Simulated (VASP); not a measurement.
# BaTi2As2O: energy above the fitted minimum against volume, fitted and tested on a withheld row

System: BaTi2As2O, 1 Ba, 2 Ti, 2 As and 1 O in the cell, space group P4/mmm. From the study “A VASP study of BaTi2As2O (PBEsol): structure first, properties next”.

Method: Birch-Murnaghan fit, PBEsol; plane waves and PAW (VASP 6.6.1). Spin-orbit coupling is left out, and with elements this heavy it would split and shift bands near the Fermi level. The k-sampling is coarse for a metal, so the Fermi level, pressures and the shape of the cell carry errors. Magnetism was not tested. No search among competing phases was made, and a listed structure need not be the one stable at ambient conditions. All values are for a static lattice at zero temperature.

The table, with one value held back:

```
volume (Å³/atom)  energy above the fitted minimum (eV/atom)
          18.305                                    0.02538
          18.694                                    0.01094
          19.084                                    0.00268
          19.473                                    0.00000
          19.862                                          ?
          20.252                                    0.00923
          20.641                                    0.02020
```

Q: Choose a law, fit it, and give the withheld energy above the fitted minimum (volume = 19.862 Å³/atom).

**Law.** Energy against volume follows the Birch–Murnaghan form, which is a polynomial in the Eulerian strain: third order, a cubic in t = (V/19.473)^(−2/3) − 1. In symbols, E = c0 + c1 t + c2 t² + c3 t³, with energy above the fitted minimum in eV/atom.

**Fit.** Least squares on 6 rows gives c0 = -1.0404e-6, c1 = 0.0061015, c2 = 14.1269 and c3 = 1.1455.

```
volume (Å³/atom)          t  computed        fit  computed − fit
          18.305   0.042098   0.02538   0.025378        0.000002
          18.694   0.027591   0.01094   0.010946       -0.000006
          19.084   0.013543   0.00268   0.002676        0.000004
          19.473          0   0.00000  -0.000001        0.000001
          20.252  -0.025811   0.00923   0.009233       -0.000003
          20.641  -0.038089   0.02020   0.020198        0.000002
```

The slope vanishes at t = -2.16e-4, so the minimum lies at V = 19.473 × (1 + t)^(−3/2) = 19.48 Å³/atom. There B = V d²E/dV² = (4/9)(1 + t)² (d²E/dt²) / V = 103 GPa.

**Prediction.** At volume = 19.862 Å³/atom, t = -0.0131, so the law predicts 0.002341 eV/atom. The computed value is 0.00235 eV/atom, 0.000009 above the prediction. The row lies between fitted rows, so this is an interpolation. The miss is 2.7 times the rms residual of the fit, 0.000003.

Wall times in the study that this comes from, which may hold more runs than are used here (VASP, PBEsol, BaTi2As2O, 6 atoms, cutoff 520 eV), all on 4 MPI ranks of AMD EPYC 7R43 (Zen 3), shared host:

| run | k-mesh | runs | wall time |
| --- | --- | --- | --- |
| cell relaxation | 6×6×3 | 2 | 22 s to 2.2 min each |
| SCF | 6×6×3 | 8 | 21 to 26 s each |
| SCF and bands | 6×6×3 | 1 | 1.7 min |
| SCF and DOS | 8×8×5 | 1 | 56 s |

[Lines on the potential files, build, host, timing and source positions are cut from VASP's logs without a mark.]

[Logs are printed without paths, hosts, clocks, repeated set-up lines and the standing remarks that a program may print on its own settings, such as how far it seeks lower states.]

[Hosts, paths, dates, database ids (printed as entryN), source tags and the programs' standing remarks are cut or masked in the printed files.]

[A measured line is paired with the nearest computed mode of its activity, which favours agreement.]

[In band tables of VASP the shares of atoms and orbitals are scaled to a sum of 1 inside the atoms' spheres.]
